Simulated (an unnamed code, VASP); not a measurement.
# Cross-check of ZrO2 (Cubic zirconia) between VASP and the unnamed code, part 2 of 3

One calculation is typed for both programs; each brings its own data sets. How far apart do they land? The cell is taken from a series of runs on this material, whose earlier steps may have relaxed, scaled, displaced or heated it; both programs get it as it stands.

VASP 6.6.1 and the unnamed code.

So far: Starting point; VASP: zone-centre phonons, LDA, pair 1.

## (2) VASP: zone-centre phonons, LDA, pair 1 (continued)

Level of this step: LDA; plane waves and PAW (O, Zr_sv) (VASP).

Numbers of over 12 decimals in the logs are rounded to 6 here.

From OUTCAR (step 2):

```text
ion  position               nearest neighbor table
   1  0.250  0.250  0.250-   3 2.19   3 2.19   3 2.19   3 2.19
   2  0.750  0.750  0.750-   3 2.19   3 2.19   3 2.19   3 2.19
   3  0.000  0.000  0.000-   2 2.19   2 2.19   2 2.19   1 2.19   2 2.19   1 2.19   1 2.19   1 2.19

  LATTYP: Found a body centered tetragonal cell.
 ALAT       =     3.5373286807
 C/A-ratio  =     1.4636095263

 Subroutine GETGRP returns: Found 16 space group operations
 (whereof 16 operations were pure point group operations)

The static configuration has the point symmetry D_4h.

 Found     59 irreducible k-points:

   k-points           NKPTS =     59   k-points in BZ     NKDIM =     59   number of bands    NBANDS=     18

   dimension x,y,z NGX =    30 NGY =   30 NGZ =   28
   dimension x,y,z NGXF=    60 NGYF=   60 NGZF=   56

   ENCUT  =  600.0 eV  44.10 Ry    6.64 a.u.   7.19  7.19  7.06*2*pi/ulx,y,z

   NELECT =      24.0000    total number of electrons

 k-points in reciprocal lattice and weights: Automatic mesh
   0.00000000  0.00000000  0.00000000       0.002
   0.12500000 -0.00000000  0.00000000       0.016
   0.25000000 -0.00000000  0.00000000       0.016
   0.37500000 -0.00000000  0.00000000       0.016
   0.50000000 -0.00000000  0.00000000       0.008
   0.12500000  0.12500000  0.00000000       0.004
   0.25000000  0.12500000  0.00000000       0.016
   0.37500000  0.12500000  0.00000000       0.016
   0.50000000  0.12500000  0.00000000       0.016
[...]
-0.37500000  0.12500000  0.50000000       0.008
  -0.25000000  0.25000000  0.50000000       0.004

 average (electrostatic) potential at core
       1 -67.4818       2 -67.4818       3 -75.3980

  Total        0.1010473      0.1010473     -3.0148130      0.0000000     -0.0000000      0.0000000
  in kB        4.9982033      4.9982033   -149.1246635      0.0000000     -0.0000000      0.0000000
  external PRESSURE =     -46.3760856 kB  Pullay stress =       0.0000000 kB

  energy-cutoff  :      600.00
  volume of cell :       32.39
      direct lattice vectors                 reciprocal lattice vectors
     0.000000000  2.501269097  2.588633977    -0.199898524  0.199898524  0.193152066
     2.501269097  0.000000000  2.588633977     0.199898524 -0.199898524  0.193152066
     2.501269097  2.501269097  0.000000000     0.199898524  0.199898524 -0.193152066

 POSITION                                       TOTAL-FORCE (eV/Angst)
 -----------------------------------------------------------------------------------
      1.25063      1.25063      1.29432         0.000000      0.000000      0.000000
      3.75190      3.75190      3.88295         0.000000      0.000000     -0.000000
      0.00000      0.00000      0.00000        -0.000000      0.000000      0.000000
 -----------------------------------------------------------------------------------
    total drift:                                0.000000     -0.000000      0.000000

 MACROSCOPIC STATIC DIELECTRIC TENSOR (including local field effects in DFT)
 ------------------------------------------------------
           5.772050     0.000000     0.000000
           0.000000     5.772050     0.000000
           0.000000     0.000000     6.019056
 ------------------------------------------------------

 PIEZOELECTRIC TENSOR (including local field effects)  for field in x, y, z        (C/m^2)
          XX          YY          ZZ          XY          YZ          ZX
  --------------------------------------------------------------------------------
  x     0.00000     0.00000     0.00000     0.00000     0.00000     0.00000
  y     0.00000     0.00000     0.00000     0.00000     0.00000     0.00000
  z     0.00000     0.00000     0.00000     0.00000     0.00000     0.00000

 BORN EFFECTIVE CHARGES (including local field effects) (in |e|, cummulative output)
 ---------------------------------------------------------------------------------
 ion    1
    1    -2.83251     0.00000     0.00000
    2     0.00000    -2.83251     0.00000
    3     0.00000     0.00000    -2.94949
 ion    2
    1    -2.83251     0.00000     0.00000
    2     0.00000    -2.83251     0.00000
    3     0.00000     0.00000    -2.94949
 ion    3
    1     5.66502     0.00000     0.00000
    2     0.00000     5.66502     0.00000
    3    -0.00000     0.00000     5.89898

 Eigenvectors and eigenvalues of the dynamical matrix
 ----------------------------------------------------

   1 f  =   17.473950 THz   109.792068 2PiTHz  582.868245 cm-1    72.266420 meV
             X         Y         Z           dx          dy          dz
      1.250635  1.250635  1.294317     0.707107   -0.000000   -0.000000
      3.751904  3.751904  3.882951    -0.707107    0.000000    0.000000
      0.000000  0.000000  0.000000    -0.000000   -0.000000    0.000000

   2 f  =   17.473950 THz   109.792068 2PiTHz  582.868245 cm-1    72.266420 meV
             X         Y         Z           dx          dy          dz
      1.250635  1.250635  1.294317     0.000000    0.707107   -0.000000
      3.751904  3.751904  3.882951    -0.000000   -0.707107    0.000000
      0.000000  0.000000  0.000000    -0.000000   -0.000000   -0.000000

   3 f  =   15.794244 THz    99.238159 2PiTHz  526.839256 cm-1    65.319713 meV
             X         Y         Z           dx          dy          dz
      1.250635  1.250635  1.294317     0.000000    0.000000    0.707107
      3.751904  3.751904  3.882951    -0.000000   -0.000000   -0.707107
      0.000000  0.000000  0.000000    -0.000000   -0.000000    0.000000

   4 f  =    7.345406 THz    46.152549 2PiTHz  245.016380 cm-1    30.378146 meV
             X         Y         Z           dx          dy          dz
      1.250635  1.250635  1.294317     0.000000    0.608204    0.000000
      3.751904  3.751904  3.882951     0.000000    0.608204    0.000000
      0.000000  0.000000  0.000000    -0.000000   -0.510074   -0.000000

   5 f  =    7.345406 THz    46.152549 2PiTHz  245.016380 cm-1    30.378146 meV
             X         Y         Z           dx          dy          dz
      1.250635  1.250635  1.294317     0.608204   -0.000000    0.000000
      3.751904  3.751904  3.882951     0.608204   -0.000000   -0.000000
      0.000000  0.000000  0.000000    -0.510074    0.000000    0.000000

   6 f  =    7.241485 THz    45.499592 2PiTHz  241.549940 cm-1    29.948362 meV
             X         Y         Z           dx          dy          dz
      1.250635  1.250635  1.294317    -0.000000    0.000000   -0.607935
      3.751904  3.751904  3.882951    -0.000000    0.000000   -0.607935
      0.000000  0.000000  0.000000    -0.000000   -0.000000    0.510716

   7 f/i=    0.004069 THz     0.025563 2PiTHz    0.135711 cm-1     0.016826 meV
             X         Y         Z           dx          dy          dz
      1.250635  1.250635  1.294317    -0.241150   -0.268206    0.000000
      3.751904  3.751904  3.882951    -0.241150   -0.268206    0.000000
      0.000000  0.000000  0.000000    -0.575088   -0.639608    0.000000

   8 f/i=    0.004069 THz     0.025563 2PiTHz    0.135711 cm-1     0.016826 meV
             X         Y         Z           dx          dy          dz
      1.250635  1.250635  1.294317    -0.268206    0.241150   -0.000000
      3.751904  3.751904  3.882951    -0.268206    0.241150   -0.000000
      0.000000  0.000000  0.000000    -0.639608    0.575088   -0.000000

   9 f/i=    0.009414 THz     0.059150 2PiTHz    0.314017 cm-1     0.038933 meV
             X         Y         Z           dx          dy          dz
      1.250635  1.250635  1.294317    -0.000000    0.000000    0.361131
      3.751904  3.751904  3.882951    -0.000000    0.000000    0.361131
      0.000000  0.000000  0.000000    -0.000000    0.000000    0.859750

 MACROSCOPIC STATIC DIELECTRIC TENSOR IONIC CONTRIBUTION
 ------------------------------------------------------
          34.245807    -0.000000     0.000000
          -0.000000    34.245807    -0.000000
           0.000000    -0.000000    38.153342
 ------------------------------------------------------

 ELASTIC MODULI CONTR FROM IONIC RELAXATION (kBar)
 Direction    XX          YY          ZZ          XY          YZ          ZX
 --------------------------------------------------------------------------------
 XX           0.0000      0.0000      0.0000      0.0000      0.0000      0.0000
 YY           0.0000      0.0000      0.0000      0.0000      0.0000      0.0000
 ZZ           0.0000      0.0000      0.0000      0.0000      0.0000      0.0000
 XY           0.0000      0.0000      0.0000   -255.2549     -0.0000     -0.0000
 YZ           0.0000      0.0000      0.0000     -0.0000   -268.6341      0.0000
 ZX           0.0000      0.0000      0.0000     -0.0000      0.0000   -253.6411
 --------------------------------------------------------------------------------

 PIEZOELECTRIC TENSOR IONIC CONTR  for field in x, y, z        (C/m^2)
          XX          YY          ZZ          XY          YZ          ZX
  --------------------------------------------------------------------------------
  x     0.00000     0.00000     0.00000    -0.00000     0.00000     0.00000
  y     0.00000     0.00000     0.00000     0.00000     0.00000    -0.00000
  z     0.00000     0.00000     0.00000     0.00000     0.00000     0.00000
```

## (3) the unnamed code: zone-centre phonons, LDA, pair 1

The unnamed code runs on its PAW soft_1 files.

The same cell, functional (in two slightly different forms) and mesh now go to the unnamed code, which takes its cutoff from its data sets.

input.yaml reads:

```yaml
crystal:
  lattice:
    - [0.0, 2.5012690974, 2.5886339774]
    - [2.5012690974, 0.0, 2.5886339774]
    - [2.5012690974, 2.5012690974, 0.0]
  atoms:
    - { symbol: O, position: [0.25, 0.25, 0.25] }
    - { symbol: O, position: [0.75, 0.75, 0.75] }
    - { symbol: Zr, position: [0.0, 0.0, 0.0] }
kpoints:
  mp_grid: { grid: [8, 8, 8] }
hamiltonian:
  xc: lda
  pseudopotentials: { kind: paw, paw: { folder: soft_1 }, xc_functional: pbe }
scf:
  occupations: { method: fixed }
output:
  eigenvalues: true
phonons:
  method: dfpt
  dielectric: true
  rigid_motions: translations
```

Command:

```bash
dft run input.yaml --threads 4 --pin off --max-ram 10240MiB --backend cpu --events-out ev --progress --plain --runs-dir out
```

The log of the run:

```text
Engine: dft, x86_64-unknown-linux-gnu
Pseudopotentials: kind: paw
Pseudopotential: O, paw, valence charge 6, recommended cutoff 420 eV (normal), soft_1/O.paw
Pseudopotential: Zr, paw, valence charge 12, recommended cutoff 420 eV (normal), soft_1/Zr.paw
Functional definition: SPW92
  exchange = slater_x
  correlation = pw_c
Crystal: 3 atoms, lattice volume = 32.391 Å³
Basis set: ecut = 420 eV, 625 PW (Γ), exchange–correlation on 60×60×60 points (8 copies of the dense FFT grid, shifted against one another)
Bands: 16, of which v1, the nominal top of the filled ones, is band 12 counted from 1 (11 counted from 0)
Symmetry: 16 space group operations
k-points: 260 of 512 (irreducible under 1 space group operation, time reversal used)
Non-local potential: O, projectors of the file, l = 0: 2, l = 1: 2, l = 2: 1
Non-local potential: Zr, projectors of the file, l = 0: 3, l = 1: 2, l = 2: 2, l = 3: 1
PAW form: soft (Blöchl's): semilocal exchange-correlation on the pseudo side does not see the compensation charge
PAW frozen core: O, regenerated for the run's functional, and the local potential with it (the file was generated under x = pbe(κ = 0.804, μ = 0.219515), c = pbe(β = 0.066725))
PAW frozen core: Zr, regenerated for the run's functional, and the local potential with it (the file was generated under x = pbe(κ = 0.804, μ = 0.219515), c = pbe(β = 0.066725))
PAW one-centre angular grid: O, 110 points (default); XC on 64 Gauss nodes
PAW one-centre angular grid: Zr, 590 points (default); XC on 64 Gauss nodes
Initial density: superposition of atomic densities (chi_scale 0.1, normalization cell, long waves kept (reshape's long-wave potential 0.00 eV rms))
Initial wavefunctions: pseudopotential atomic-orbital guess
Functional: x = slater, c = lda
SCF iter   1: F=—  HF=-5193.686543 eV  |F-HF|=—  |Δ(HF+E_count)|=         —  Δρ=5.42e-2  dr2=8.71e-1  ethr=3.10e-3  ⟨swp⟩=4.0  Hψ=18404  notcnv=0  defer=513
preconditioner: auto → none  [insulator: Δε(μ)=3.329 eV  Ē_g=17.433 eV  n_scr=14 (ndim 8)  ℏωp=30.6 eV  f_vac=0.000  ε∞_Penn≈4.1]
SCF iter   2: F=—  HF=-5193.555574 eV  |F-HF|=—  |Δ(HF+E_count)|=   1.31e-1  Δρ=3.48e-2  dr2=2.07e-1  ethr=3.10e-3  ⟨swp⟩=2.8  Hψ=8614  notcnv=0  defer=520
SCF iter   3: F=—  HF=-5193.551201 eV  |F-HF|=—  |Δ(HF+E_count)|=   4.37e-3  Δρ=1.71e-2  dr2=1.08e-1  ethr=8.62e-4  ⟨swp⟩=2.0  Hψ=6659  notcnv=0  defer=520
SCF iter   4: F=—  HF=-5193.532584 eV  |F-HF|=—  |Δ(HF+E_count)|=   1.86e-2  Δρ=2.44e-3  dr2=8.96e-4  ethr=4.49e-4  ⟨swp⟩=2.0  Hψ=6315  notcnv=0  defer=520
SCF iter   5: F=—  HF=-5193.532980 eV  |F-HF|=—  |Δ(HF+E_count)|=   3.96e-4  Δρ=3.13e-4  dr2=1.49e-5  ethr=3.74e-6  ⟨swp⟩=2.0  Hψ=8081  notcnv=0  defer=520
SCF iter   6: F=—  HF=-5193.532984 eV  |F-HF|=—  |Δ(HF+E_count)|=   4.06e-6  Δρ=8.87e-5  dr2=3.35e-6  ethr=6.20e-8  ⟨swp⟩=2.0  Hψ=7116  notcnv=0  defer=35
SCF iter   7: F=—  HF=-5193.532983 eV  |F-HF|=—  |Δ(HF+E_count)|=   1.04e-6  Δρ=2.12e-5  dr2=1.94e-7  ethr=1.40e-8  ⟨swp⟩=3.0  Hψ=7620  notcnv=0  defer=3
SCF iter   8: F=—  HF=-5193.532983 eV  |F-HF|=—  |Δ(HF+E_count)|=   7.93e-8  Δρ=2.62e-6  dr2=2.85e-9  ethr=8.07e-10  ⟨swp⟩=2.9  Hψ=7674  notcnv=0
SCF iter   9: F=-5193.532983 eV  HF=-5193.532983 eV  |F-HF|=1.27e-11  |Δ(HF+E_count)|=  8.75e-10  Δρ=2.10e-7  dr2=1.41e-11  ethr=1.00e-12  ⟨swp⟩=6.6  Hψ=26929  notcnv=0
SCF 1 converged in 9 iterations: F = -5193.532983 eV  dr2 = 1.41e-11
  greatest PAW one-centre occupation: 0.994 electrons in one spin orbital (limit 2), on the Zr atom at site 2 (counted from 0), in its partial waves of l = 0
NSCF: frozen V_eff on 3 k-points
DFPT response loops at Γ: preconditioner auto → none (the input reference at scf.mixing.eps_inf says where Resta's filter doesn't serve); β = 0.50; Broyden in place of MSR1
SCF converged after 9 iterations
Free energy (F): -5193.532983 eV
Harris-Foulkes:  -5193.532983 eV  (|F-HF|=1.27e-11)
Internal energy: -5193.532983 eV  (E = F + TS)
E sigma→0 (E₀):  -5193.532983 eV
Fermi energy:    12.165431 eV
--- Per-component energies (eV) ---
  E_band       = -61.738996
  E_kinetic    = 654.531772
  E_local      = -1101.339181  (includes V_loc(G=0)·N_el)
  E_nonlocal   = 184.269045
  E_hartree    = 376.293660
  E_xc         = -296.683533
  E_vxc        = -366.522535  (∫ρ·V_xc dr)
  E_paw        = -3161.628698  (= ΣΔE_a)
  E_vpaw       = -185.267026  (= ΣTr[D̂ρ^β])
  E_aug_tail   = 0.001574  (compensation charges beyond the density's cutoff)
  E_ewald      = -1849.541865
  E_core_change = 0.564243  (= ΣΔE_core)
  E_smearing   = -0.000000  (= −TS)
  E_closure    = 0.000000  (closes the sum)
  Σ components = -5193.532983   (vs F -5193.532983, Δ=0.00e0)
--- Band table (eV; the first three rows and the last of 260) ---
  k-point 0: bands = [... 8 lower, 6.6796, 11.1948, 11.6338, 11.6338, 15.1232, 15.4898, 18.5616, 21.5992]
  k-point 1: bands = [... 8 lower, 7.0954, 10.8960, 11.2751, 11.3267, 15.4587, 15.7690, 19.0264, 21.0648]
  k-point 2: bands = [... 8 lower, 8.1198, 10.3027, 10.6573, 10.7829, 15.9784, 16.1253, 18.8878, 20.9266]
  k-point 259: bands = [... 8 lower, 9.4300, 9.5056, 10.3589, 10.3707, 15.9315, 16.0736, 18.2877, 20.6783]
--- Phonons (Γ-DFPT): 4 representative perturbations + reference, on 260 of 512 k-points (Σ response iterations 12) ---
  k mesh reduced under 1 symmetry operation, with k and −k counted as one. Each operation leaves every solved perturbation unchanged. A smaller set is not considered because the run solves the response to a homogeneous field
  ASR residual: 1.689e-4 → 0.000e0 eV/Å²; symmetrization residual: 1.784e-6 eV/Å²
  ASR residual per site (eV/Å²): 3.63e-5 3.63e-5 1.69e-4
  Γ frequencies (cm⁻¹): 0.00 0.00 0.00 234.04 238.66 238.66 524.15 580.24 580.24
  ε∞ (high-frequency dielectric tensor):
        5.758889     0.000000     0.000000
        0.000000     5.758889    -0.000000
        0.000000     0.000000     6.004258
  ε⁰ (static dielectric tensor: ions relaxed, cell fixed):
       41.897680    -0.000000    -0.000000
       -0.000000    41.897680    -0.000000
       -0.000000    -0.000000    46.773229
  ε⁰ − ε∞ (ionic part):
       36.138790    -0.000000    -0.000000
       -0.000000    36.138790    -0.000000
       -0.000000    -0.000000    40.768971
  softest optical mode at Γ: 234.04 cm⁻¹; the repairs (sum rule, projections) moved no ω² at Γ by more than (0.94 cm⁻¹)²
  Born effective charges Z* (e; rows j = field, columns β = displacement):
    site 0:
        -2.83279    0.00000   -0.00000
         0.00000   -2.83279   -0.00000
         0.00000    0.00000   -2.95047
    site 1:
        -2.83279    0.00000   -0.00000
         0.00000   -2.83279    0.00000
         0.00000    0.00000   -2.95047
    site 2:
         5.66558    0.00000    0.00000
         0.00000    5.66558   -0.00000
         0.00000   -0.00000    5.90093
  Z* charge neutrality: 1.190e-6 e pre-enforcement
  k-mesh period / interband length: 28.8 Å / 1.40 Å = 20.59 at k = (0.0000, 0.0000, 0.0000), direct gap 3.489 eV — 14 or more, which is no proof of convergence
  optical modes at Γ without the LO–TO term, one row a degenerate level:
      ω (cm⁻¹)  modes    IR ((D/Å)²/amu)
        234.04      1            33.9127
        238.66      2            62.5231
        524.15      1             0.0000
        580.24      2             0.0000
  optical modes at Γ + LO–TO along q̂ = [1.0000, 0.0000, 0.0000]:
      ω (cm⁻¹)  modes    IR ((D/Å)²/amu)
        234.04      1            33.9127
        238.66      1            31.2615
[...]
optical modes at Γ + LO–TO along q̂ = [0.0000, 1.0000, 0.0000]:
      ω (cm⁻¹)  modes    IR ((D/Å)²/amu)
[...]
238.66      1            31.2615
        524.15      1             0.0000
        580.24      2             0.0000
        643.74      1            31.2615
  optical modes at Γ + LO–TO along q̂ = [0.0000, 0.0000, 1.0000]:
      ω (cm⁻¹)  modes    IR ((D/Å)²/amu)
        238.66      2            62.5231
        524.15      1             0.0000
        580.24      2             0.0000
        653.21      1            33.9127
```

It took 67 s on 4 threads of Intel Xeon at 2.50GHz (Skylake/Cascade Lake), shared host; peak memory 0.79 GiB.

Reading the cycles: dr2 is the Hartree energy of the density residual (eV), the measure of convergence; HF is the Harris–Foulkes estimate of the energy, which meets the free energy F at convergence.

## (4) Side by side

Known differences besides the potentials themselves: the two LDA forms differ slightly; fixed occupations in the unnamed code, narrow Gaussian smearing in VASP; the cutoff is 420 eV in the unnamed code and 600 eV in VASP; VASP's log shows a relativistic correction to its local exchange, the unnamed code's none. Total energies have different zeros and are not compared.

Both answers:

```csv
quantity,unnamed code,VASP,difference
ε∞ xx,5.76,5.77,-0.23 %
ε∞ yy,5.76,5.77,-0.23 %
ε∞ zz,6.00,6.02,-0.25 %
Born charge of O1 (mean of the diagonal) (e),-2.87,-2.87,0.00
Born charge of Zr3 (mean of the diagonal) (e),5.74,5.74,0.00
optical mode 1 (cm⁻¹),234.0,241.5,-3.11 %
optical mode 2 to 3 (cm⁻¹),238.7,245.0,-2.59 %
optical mode 4 (cm⁻¹),524.1,526.8,-0.51 %
optical mode 5 to 6 (cm⁻¹),580.2,582.9,-0.45 %
```

Modes are paired by rising frequency, not by their patterns, so a pair may set unlike modes beside each other; they are those without the splitting of longitudinal modes.

(Continued in part 3 of 3.)

[Lines on the potential files, build, host, timing and source positions are cut from VASP's logs without a mark.]

[Logs are printed without paths, hosts, clocks, repeated set-up lines and the standing remarks that a program may print on its own settings, such as how far it seeks lower states.]

[Hosts, paths, dates, database ids (printed as entryN), source tags and the programs' standing remarks are cut or masked in the printed files.]

[VASP runs that did not converge can be left out without a line of their own.]
